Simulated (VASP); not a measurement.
# CoOs (P-6m2) in VASP: a series of runs, part 2 of 2

VASP 6.6.1. Earlier steps stand in the parts before.

## (4) Single point, PBEsol (10.18 Å³/atom)

This run uses another cell than the first one, of 10.18 Å³/atom.

File INCAR:

```
PREC = Accurate ; ENCUT = 520
EDIFF = 1E-7 ; ISMEAR = -1
SIGMA = 0.1 ; LREAL = F
LASPH = T ; NELM = 100
ALGO = Normal ; ISIF = 2
LWAVE = F ; LCHARG = T
GGA = PS ; LELF = T
LVHAR = T ; NBANDS = 16
```

File KPOINTS:

```
Automatic mesh
0
Gamma
  14 14 8
```

File POSCAR:

```
CoOs
1.0
    2.4797909978      0.0000000000      0.0000000000
   -1.2398954989      2.1475620002      0.0000000000
    0.0000000000      0.0000000000      3.8214730008
Co Os
1 1
Direct
    0.6666666667      0.3333333333      0.5000000000
    0.3333333333      0.6666666667      0.0000000000
```

Potentials or basis: VASP PAW PBE potentials, release 64 (Co, Os).

Command:

```
cat potpaw_PBE.64/Co/POTCAR potpaw_PBE.64/Os/POTCAR > POTCAR
mpirun -np 1 vasp_std > vasp.out
```

OUTCAR:

```text
PREC = Accurate
   ENCUT = 520
   EDIFF = 1E-7
   ISMEAR = -1
   LREAL = F
   LASPH = T
   NELM = 100
   ISIF = 2
   GGA = PS

 ion  position               nearest neighbor table
   1  0.667  0.333  0.500-   2 2.39   2 2.39   2 2.39   2 2.39   2 2.39   2 2.39
   2  0.333  0.667  0.000-   1 2.39   1 2.39   1 2.39   1 2.39   1 2.39   1 2.39

  LATTYP: Found a hexagonal cell.
 ALAT       =     2.4797909978
 C/A-ratio  =     1.5410464044

  Lattice vectors:

[... 641 lines left out ...]

------------------------ aborting loop because EDIFF is reached ----------------------------------------

  FORCE on cell =-STRESS in cart. coord.  units (eV):
  Direction    XX          YY          ZZ          XY          YZ          ZX
  --------------------------------------------------------------------------------------
  -------------------------------------------------------------------------------------
  Total       12.5081516     12.5081516     11.8895228     -0.0000000      0.0000000      0.0000000
  in kB      984.7185834    984.7185834    936.0163208     -0.0000000      0.0000000      0.0000000
  external PRESSURE =     968.4844959 kB  Pullay stress =       0.0000000 kB

 VOLUME and BASIS-vectors are now :
 -----------------------------------------------------------------------------
  energy-cutoff  :      520.00
  volume of cell :       20.35
      direct lattice vectors                 reciprocal lattice vectors
     2.479790998  0.000000000  0.000000000     0.403259791  0.232822149  0.000000000
    -1.239895499  2.147562000  0.000000000     0.000000000  0.465644298  0.000000000
     0.000000000  0.000000000  3.821473001     0.000000000  0.000000000  0.261679201

 POSITION                                       TOTAL-FORCE (eV/Angst)
 -----------------------------------------------------------------------------------
      1.23990      0.71585      1.91074         0.000000     -0.000000      0.000000
     -0.00000      1.43171      0.00000        -0.000000      0.000000      0.000000
 -----------------------------------------------------------------------------------
    total drift:                               -0.000000      0.000000      0.000000

  FREE ENERGIE OF THE ION-ELECTRON SYSTEM (eV)
  ---------------------------------------------------
  free  energy   TOTEN  =       -18.7347681425 eV

  energy  without entropy=      -18.6653466710  energy(sigma->0) =      -18.70005741
```

OSZICAR:

```text
N       E                     dE             d eps       ncg     rms          rms(c)
DAV:   1     0.863914705267E+02    0.86391E+02   -0.77048E+03  3912   0.128E+03
DAV:   2    -0.168966079198E+02   -0.10329E+03   -0.91099E+02  3888   0.282E+02
DAV:   3    -0.207248593777E+02   -0.38283E+01   -0.37326E+01  5024   0.609E+01
DAV:   4    -0.207576524720E+02   -0.32793E-01   -0.32784E-01  4704   0.504E+00
DAV:   5    -0.207583512309E+02   -0.69876E-03   -0.69875E-03  5080   0.723E-01    0.302E+01
DAV:   6    -0.242032220262E+02   -0.34449E+01   -0.13347E+01  4440   0.102E+02    0.260E+01
DAV:   7    -0.190794350489E+02    0.51238E+01   -0.66700E+00  4808   0.920E+01    0.108E+01
DAV:   8    -0.187462974806E+02    0.33314E+00   -0.62626E-01  4736   0.151E+01    0.197E+00
DAV:   9    -0.187385106924E+02    0.77868E-02   -0.34196E-02  5280   0.310E+00    0.692E-01
DAV:  10    -0.187350975487E+02    0.34131E-02   -0.63030E-03  5768   0.187E+00    0.272E-01
DAV:  11    -0.187348893851E+02    0.20816E-03   -0.44150E-04  4776   0.325E-01    0.123E-01
DAV:  12    -0.187347704384E+02    0.11895E-03   -0.11653E-04  6168   0.225E-01    0.121E-02
DAV:  13    -0.187347704829E+02   -0.44499E-07   -0.17470E-05  5176   0.486E-02    0.108E-02
DAV:  14    -0.187347681504E+02    0.23325E-05   -0.23038E-06  5424   0.359E-02    0.343E-03
DAV:  15    -0.187347681425E+02    0.79274E-08   -0.20474E-07  3792   0.955E-03
   1 F= -.18734768E+02 E0= -.18700057E+02  d E =-.694215E-01
```

stdout:

```text
POSCAR found type information on POSCAR CoOs
 POSCAR found :  2 types and       2 ions
 scaLAPACK will be used
 -----------------------------------------------------------------------------
|                                                                             |
|                                                                             |
|     You enforced a specific xc type in the INCAR file but a different       |
|     I HOPE YOU KNOW WHAT YOU ARE DOING!                                     |
|                                                                             |
 -----------------------------------------------------------------------------

 LDA part: xc-table for (Slater+PW92), standard interpolation
 POSCAR, INCAR and KPOINTS ok, starting setup
 FFT: planning ... GRIDC
 FFT: planning ... GRID_SOFT
 FFT: planning ... GRID
 WAVECAR not read
 entering main loop
```

Wall time 34 s (1 thread of Intel Xeon Platinum 8488C (Sapphire Rapids), shared host); peak memory 0.16 GiB.

Results:

```yaml
Free_energy: -18.7348 eV
Pressure: 96.8 GPa
Band_gap_on_the_k_mesh: zero (an odd number of electrons rules out a gap without spin polarisation)
```

Caveat: the cell stands under pressure; the PAW data sets were made with another functional, which shifts forces and pressure a little; spin-orbit coupling is left out, which moves the levels of the heavy elements; the run has no spin polarisation.

## (5) Single point, PBEsol (10.94 Å³/atom)

This run uses another cell than the first one, of 10.94 Å³/atom.

File INCAR:

```
SYSTEM = CoOs
  PREC = Accurate
  ENCUT = 520
  EDIFF = 1E-6
  ISMEAR = -1
  SIGMA = 0.1
  LREAL = .False.
  LASPH = .True.
  NELM = 80
  ALGO = Normal
  ISIF = 2
  LWAVE = .False.
  LCHARG = .True.
  GGA = PS
  LELF = .True.
  LVHAR = .True.
  NBANDS = 16
```

File KPOINTS:

```
regular mesh
0
Gamma
  14 14 8
  0 0 0
```

File POSCAR:

```
CoOs
1.0
    2.5402974202      0.0000000000      0.0000000000
   -1.2701487101      2.1999620991      0.0000000000
    0.0000000000      0.0000000000      3.9147162055
Co Os
1 1
Direct
    0.6666666667      0.3333333333      0.5000000000
    0.3333333333      0.6666666667      0.0000000000
```

Command:

```
cat potpaw_PBE.64/Co/POTCAR potpaw_PBE.64/Os/POTCAR > POTCAR
mpirun -np 1 vasp_std > vasp.out
```

Wall time 39 s (1 thread of Intel Xeon Platinum 8488C (Sapphire Rapids), shared host); peak memory 0.17 GiB.

It converged, with:

- Free energy: -19.4136 eV
- Pressure: 48.5 GPa
- Band gap on the k mesh: zero (an odd number of electrons rules out a gap without spin polarisation)

Stress tensor (GPa, compression positive):
```
49.42  0.00  0.00
 0.00 49.42  0.00
 0.00  0.00 46.65
```

Levels at points of the mesh, in eV from the Fermi level:
```tsv
k point	band 4	band 5	band 6	band 7	band 8	band 9	band 10	band 11	band 12	band 13
(0.00, 0.00, 0.00)	-3.30	-2.35	-1.85	-1.85	-1.83	-1.83	0.32	1.46	1.46	10.43
(0.50, 0.00, 0.00)	-3.35	-2.99	-2.28	-1.77	-0.08	1.74	2.50	3.74	7.11	10.79
(0.00, 0.00, 0.50)	-3.74	-3.74	-2.78	-2.49	-2.49	-0.48	-0.48	1.39	1.39	14.65
(0.50, 0.00, 0.50)	-3.67	-1.66	-1.05	-0.92	0.04	0.37	1.80	3.15	3.76	10.00
```

Caveat: the cell stands under pressure; the PAW data sets were made with another functional, which shifts forces and pressure a little; spin-orbit coupling is left out, which moves the levels of the heavy elements; the run has no spin polarisation. Spin polarisation is off, so any magnetic state and its effect on volume and gap are missing.

## (6) Single point, PBEsol (11.70 Å³/atom)

This run uses another cell than the first one, of 11.70 Å³/atom.

File INCAR:

```
PREC = Accurate ; ENCUT = 520
EDIFF = 1E-7 ; ISMEAR = -1
SIGMA = 0.1 ; LREAL = False
LASPH = True ; NELM = 80
ALGO = Normal ; ISIF = 2
LWAVE = False ; LCHARG = False
GGA = PS ; NBANDS = 16
```

File KPOINTS:

```
Automatic mesh
0
Gamma
  14 14 8
```

File POSCAR:

```
CoOs
1.0
    2.5980511225      0.0000000000      0.0000000000
   -1.2990255612      2.2499782724      0.0000000000
    0.0000000000      0.0000000000      4.0037173407
Co Os
1 1
Direct
    0.6666666667      0.3333333333      0.5000000000
    0.3333333333      0.6666666667      0.0000000000
```

Potentials or basis: VASP PAW PBE potentials, release 64 (Co, Os).

Command:

```
cat potpaw_PBE.64/Co/POTCAR potpaw_PBE.64/Os/POTCAR > POTCAR
mpirun -np 1 vasp_std > vasp.out
```

OUTCAR:

```text
PREC = Accurate
   ENCUT = 520
   EDIFF = 1E-7
   ISMEAR = -1
   LREAL = False
   LASPH = True
   NELM = 80
   ISIF = 2
   GGA = PS

 ion  position               nearest neighbor table
   1  0.667  0.333  0.500-   2 2.50   2 2.50   2 2.50   2 2.50   2 2.50   2 2.50
   2  0.333  0.667  0.000-   1 2.50   1 2.50   1 2.50   1 2.50   1 2.50   1 2.50

  LATTYP: Found a hexagonal cell.
 ALAT       =     2.5980511225
 C/A-ratio  =     1.5410464044

  Lattice vectors:

 A1 = (   2.5980511225,   0.0000000000,   0.0000000000)
 A2 = (  -1.2990255612,   2.2499782724,   0.0000000000)
 A3 = (   0.0000000000,   0.0000000000,   4.0037173407)

Analysis of symmetry for initial positions (statically):
=====================================================================
 Subroutine PRICEL returns:
 Original cell was already a primitive cell.

 Routine SETGRP: Setting up the symmetry group for a
 hexagonal supercell.

 Subroutine GETGRP returns: Found 12 space group operations
 (whereof 12 operations were pure point group operations)
 out of a pool of 24 trial point group operations.

The static configuration has the point symmetry D_3h.

Analysis of symmetry for dynamics (positions and initial velocities):
=====================================================================
 Subroutine PRICEL returns:
 Original cell was already a primitive cell.

 Routine SETGRP: Setting up the symmetry group for a
 hexagonal supercell.

 Subroutine GETGRP returns: Found 12 space group operations
 (whereof 12 operations were pure point group operations)
 out of a pool of 24 trial point group operations.

The dynamic configuration has the point symmetry D_3h.

 Subroutine INISYM returns: Found 12 space group operations
 (whereof 12 operations are pure point group operations),
 and found     1 'primitive' translations

----------------------------------------------------------------------------------------

                                     Primitive cell

  volume of cell :      23.4040

  direct lattice vectors                    reciprocal lattice vectors
     2.598051122  0.000000000  0.000000000     0.384903896  0.222224368  0.000000000
    -1.299025561  2.249978272  0.000000000     0.000000000  0.444448736  0.000000000
     0.000000000  0.000000000  4.003717341     0.000000000  0.000000000  0.249767882

  length of vectors
     2.598051122  2.598051122  4.003717341     0.444448736  0.444448736  0.249767882

  position of ions in fractional coordinates (direct lattice)
     0.666666667  0.333333333  0.500000000
     0.333333333  0.666666667  0.000000000

  ion indices of the primitive-cell ions
   primitive index   ion index
                 1           1
                 2           2

----------------------------------------------------------------------------------------

 KPOINTS: Automatic mesh

Automatic generation of k-mesh.
 Grid dimensions read from file:
 generate k-points for:   14   14    8

 Generating k-lattice:

  Cartesian coordinates                     Fractional coordinates (reciprocal lattice)
     0.027493135  0.015873169  0.000000000     0.071428571  0.000000000  0.000000000
     0.000000000  0.031746338  0.000000000     0.000000000  0.071428571  0.000000000
     0.000000000  0.000000000  0.031220985     0.000000000  0.000000000  0.125000000

  Length of vectors
     0.031746338  0.031746338  0.031220985

  Shift w.r.t. Gamma in fractional coordinates (k-lattice)
     0.000000000  0.000000000  0.000000000

 Subroutine IBZKPT returns following result:
 ===========================================

 Found    120 irreducible k-points:

 Following reciprocal coordinates:
            Coordinates               Weight
  0.000000  0.000000  0.000000      1.000000
  0.071429 -0.000000  0.000000      6.000000
  0.142857 -0.000000  0.000000      6.000000
  0.214286 -0.000000  0.000000      6.000000
  0.285714  0.000000  0.000000      6.000000
  0.357143 -0.000000  0.000000      6.000000
[... 16 lines left out ...]
  0.285714  0.285714  0.000000      6.000000
  0.357143  0.285714  0.000000      6.000000
 [... further k-points ...]
   k-points           NKPTS =    120   k-points in BZ     NKDIM =    120   number of bands    NBANDS=     16
   number of dos      NEDOS =    301   number of ions     NIONS =      2
   total plane-waves  NPLWV =  12000
   dimension x,y,z NGX =    20 NGY =   20 NGZ =   30
   dimension x,y,z NGXF=    40 NGYF=   40 NGZF=   60
   ions per type =               1   1
   NGX,Y,Z   is equivalent  to a cutoff of  12.80, 12.80, 12.46 a.u.
   NGXF,Y,Z  is equivalent  to a cutoff of  25.60, 25.60, 24.91 a.u.
 SYSTEM =  unknown system
   PREC   = accura    normal or accurate (medium, high low for compatibility)
   ISTART =      0    job   : 0-new  1-cont  2-samecut
   ICHARG =      2    charge: 1-file 2-atom 10-const
   ISPIN  =      1    spin polarized calculation?
   LNONCOLLINEAR =      F non collinear calculations
   LSORBIT =      F    spin-orbit coupling
   LASPH  =      T    aspherical Exc in radial PAW
   ENCUT  =  520.0 eV  38.22 Ry    6.18 a.u.   4.83  4.83  7.44*2*pi/ulx,y,z
   NELM   =     80;   NELMIN=  2; NELMDL= -5     # of ELM steps
   EDIFF  = 0.1E-06   stopping-criterion for ELM
   LREAL  =      F    real-space projection
   EDIFFG = 0.1E-05   stopping-criterion for IOM
   NSW    =      0    number of steps for IOM
   IBRION =     -1    ionic relax: 0-MD 1-quasi-New 2-CG
   NFREE  =      0    steps in history (QN), initial steepest desc. (CG)
   ISIF   =      2    stress and relaxation
   ISYM   =      2    0-nonsym 1-usesym 2-fastsym
   POTIM  = 0.5000    time-step for ionic-motion
   TEBEG  =    0.0;   TEEND  =   0.0 temperature during run
   PSTRESS=    0.0 pullay stress
   NELECT =      17.0000    total number of electrons
   NUPDOWN=      -1.0000    fix difference up-down
   EMIN   =  10.00;   EMAX   =-10.00  energy-range for DOS
   EFERMI =   0.00;   METHOD = LEGACY
   ISMEAR =    -1;   SIGMA  =   0.10  broadening in eV -4-tet -1-fermi 0-gaus
   EFERMI_NEDOS =   21; number of points for ismear=-14 and -15
   IALGO  =     38    algorithm
   IMIX   =      4    mixing-type and parameters
     AMIX     =   0.40;   BMIX     =  1.00
     AMIX_MAG =   1.60;   BMIX_MAG =  1.00
  volume/ion in A,a.u.               =      11.70        78.97
  Fermi-wavevector in a.u.,A,eV,Ry     =   1.471617  2.780952 29.465529  2.165655
  Thomas-Fermi vector in A             =   2.586731
   LORBIT       =      0    0 simple, 1 ext, 2 COOP (PROOUT), +10 PAW based schemes
   GGA     = PS    functional components
   LHFCALC =     F    Hartree Fock is set to
   AEXX    =    0.0000 exact exchange contribution
   IVDW    =     0    specifies the selected vdW correction
   LEPSILON=     F    determine dielectric tensor
   LRPA    =     F    only Hartree local field effects (RPA)
 non-spin polarized calculation
  energy-cutoff  :      520.00
  volume of cell :       23.40
 maximum number of plane-waves:       645
 NGX is ok and might be reduce to    20
   NGX =  9   NGY =  9   NGZ = 15

 number of electron      16.9999996 magnetization

 Free energy of the ion-electron system (eV)
  ---------------------------------------------------
  ext. energy  EPLUGINS =         0.00000000
  ---------------------------------------------------
  free energy    TOTEN  =       -19.70663622 eV

  energy without entropy =      -19.62140528  energy(sigma->0) =      -19.66402075

 E-fermi :  10.5497     XC(G=0): -14.2434

 val. band max:       10.5436108221   @ k =   0.4286   0.0714   0.0000
 cond. band min:      10.5575814351   @ k =   0.2857   0.2857   0.0000
 fundamental gap:      0.0139706130
 Fermi energy:        10.5496600359

 k-point     1 :       0.0000    0.0000    0.0000
  band No.  band energies     occupation
      1      -0.1555      2.00000
      2       3.5067      2.00000
      3       7.5709      2.00000
      4       7.5709      2.00000
      5       8.4378      2.00000
      6       8.8908      2.00000
[... 8 lines left out ...]
     15      31.8576      0.00000
     16      32.9868      0.00000
[... 419 lines left out ...]
 k-point    24 :       0.3571    0.2857    0.0000
  band No.  band energies     occupation
      1       4.8615      2.00000
      2       5.3412      2.00000
      3       5.8673      2.00000
      4       6.3504      2.00000
      5       6.6545      2.00000
      6       8.2670      2.00000
[... 8 lines left out ...]
     15      25.1846      0.00000
     16      26.3285      0.00000

 [... further k-points ...]

------------------------ aborting loop because EDIFF is reached ----------------------------------------

  FORCE on cell =-STRESS in cart. coord.  units (eV):
  Direction    XX          YY          ZZ          XY          YZ          ZX
  --------------------------------------------------------------------------------------
  -------------------------------------------------------------------------------------
  Total        2.2392976      2.2392976      2.0582002      0.0000000     -0.0000000      0.0000000
  in kB      153.2967581    153.2967581    140.8992775      0.0000000     -0.0000000      0.0000000
  external PRESSURE =     149.1642646 kB  Pullay stress =       0.0000000 kB

 VOLUME and BASIS-vectors are now :
 -----------------------------------------------------------------------------
  energy-cutoff  :      520.00
  volume of cell :       23.40
      direct lattice vectors                 reciprocal lattice vectors
     2.598051122  0.000000000  0.000000000     0.384903896  0.222224368  0.000000000
    -1.299025561  2.249978272  0.000000000     0.000000000  0.444448736  0.000000000
     0.000000000  0.000000000  4.003717341     0.000000000  0.000000000  0.249767882

 POSITION                                       TOTAL-FORCE (eV/Angst)
 -----------------------------------------------------------------------------------
      1.29903      0.74999      2.00186         0.000000     -0.000000      0.000000
     -0.00000      1.49999      0.00000        -0.000000      0.000000      0.000000
 -----------------------------------------------------------------------------------
    total drift:                                0.000000     -0.000000      0.000000

  FREE ENERGIE OF THE ION-ELECTRON SYSTEM (eV)
  ---------------------------------------------------
  free  energy   TOTEN  =       -19.7066362177 eV

  energy  without entropy=      -19.6214052782  energy(sigma->0) =      -19.66402075
```

stdout:

```text
POSCAR found type information on POSCAR CoOs
 POSCAR found :  2 types and       2 ions
 scaLAPACK will be used
 -----------------------------------------------------------------------------
|                                                                             |
|                                                                             |
|     You enforced a specific xc type in the INCAR file but a different       |
|     I HOPE YOU KNOW WHAT YOU ARE DOING!                                     |
|                                                                             |
 -----------------------------------------------------------------------------

 LDA part: xc-table for (Slater+PW92), standard interpolation
 POSCAR, INCAR and KPOINTS ok, starting setup
 FFT: planning ... GRIDC
 FFT: planning ... GRID_SOFT
 FFT: planning ... GRID
 WAVECAR not read
 entering main loop
```

Wall time 39 s (1 thread of Intel Xeon Platinum 8488C (Sapphire Rapids), shared host); peak memory 0.17 GiB.

What came out:

```
Free energy            : -19.7066 eV
Pressure               : 14.9 GPa
Band gap on the k mesh : zero (an odd number of electrons rules out a gap without spin polarisation)
```

Caveat: the cell stands under pressure; the PAW data sets were made with another functional, which shifts forces and pressure a little; spin-orbit coupling is left out, which moves the levels of the heavy elements; the run has no spin polarisation.

## (7) The runs side by side

| cell | gap on the mesh (eV) | pressure (GPa) |
| --- | --- | --- |
| a = 2.326, b = 2.326, c = 3.584 Å, angles 90.0, 90.0, 120.0°, 2 atoms | none | 313.2 |
| a = 2.416, b = 2.416, c = 3.723 Å, angles 90.0, 90.0, 120.0°, 2 atoms | none | 166.9 |
| a = 2.480, b = 2.480, c = 3.821 Å, angles 90.0, 90.0, 120.0°, 2 atoms | none | 96.8 |
| a = 2.540, b = 2.540, c = 3.915 Å, angles 90.0, 90.0, 120.0°, 2 atoms | none | 48.5 |
| a = 2.598, b = 2.598, c = 4.004 Å, angles 90.0, 90.0, 120.0°, 2 atoms | none | 14.9 |

Alike in all rows: task single point; level PBEsol; potentials or basis VASP PAW PBE potentials, release 64 (Co, Os); no spin polarisation; k mesh 14 × 14 × 8; cutoff (eV) 520; smearing fermi-dirac 0.1 eV.

Caveats: the cell stands under pressure; the PAW data sets were made with another functional, which shifts forces and pressure a little; spin-orbit coupling is left out, which moves the levels of the heavy elements; the run has no spin polarisation.

Absolute energies hang on the potentials; compare differences alone.
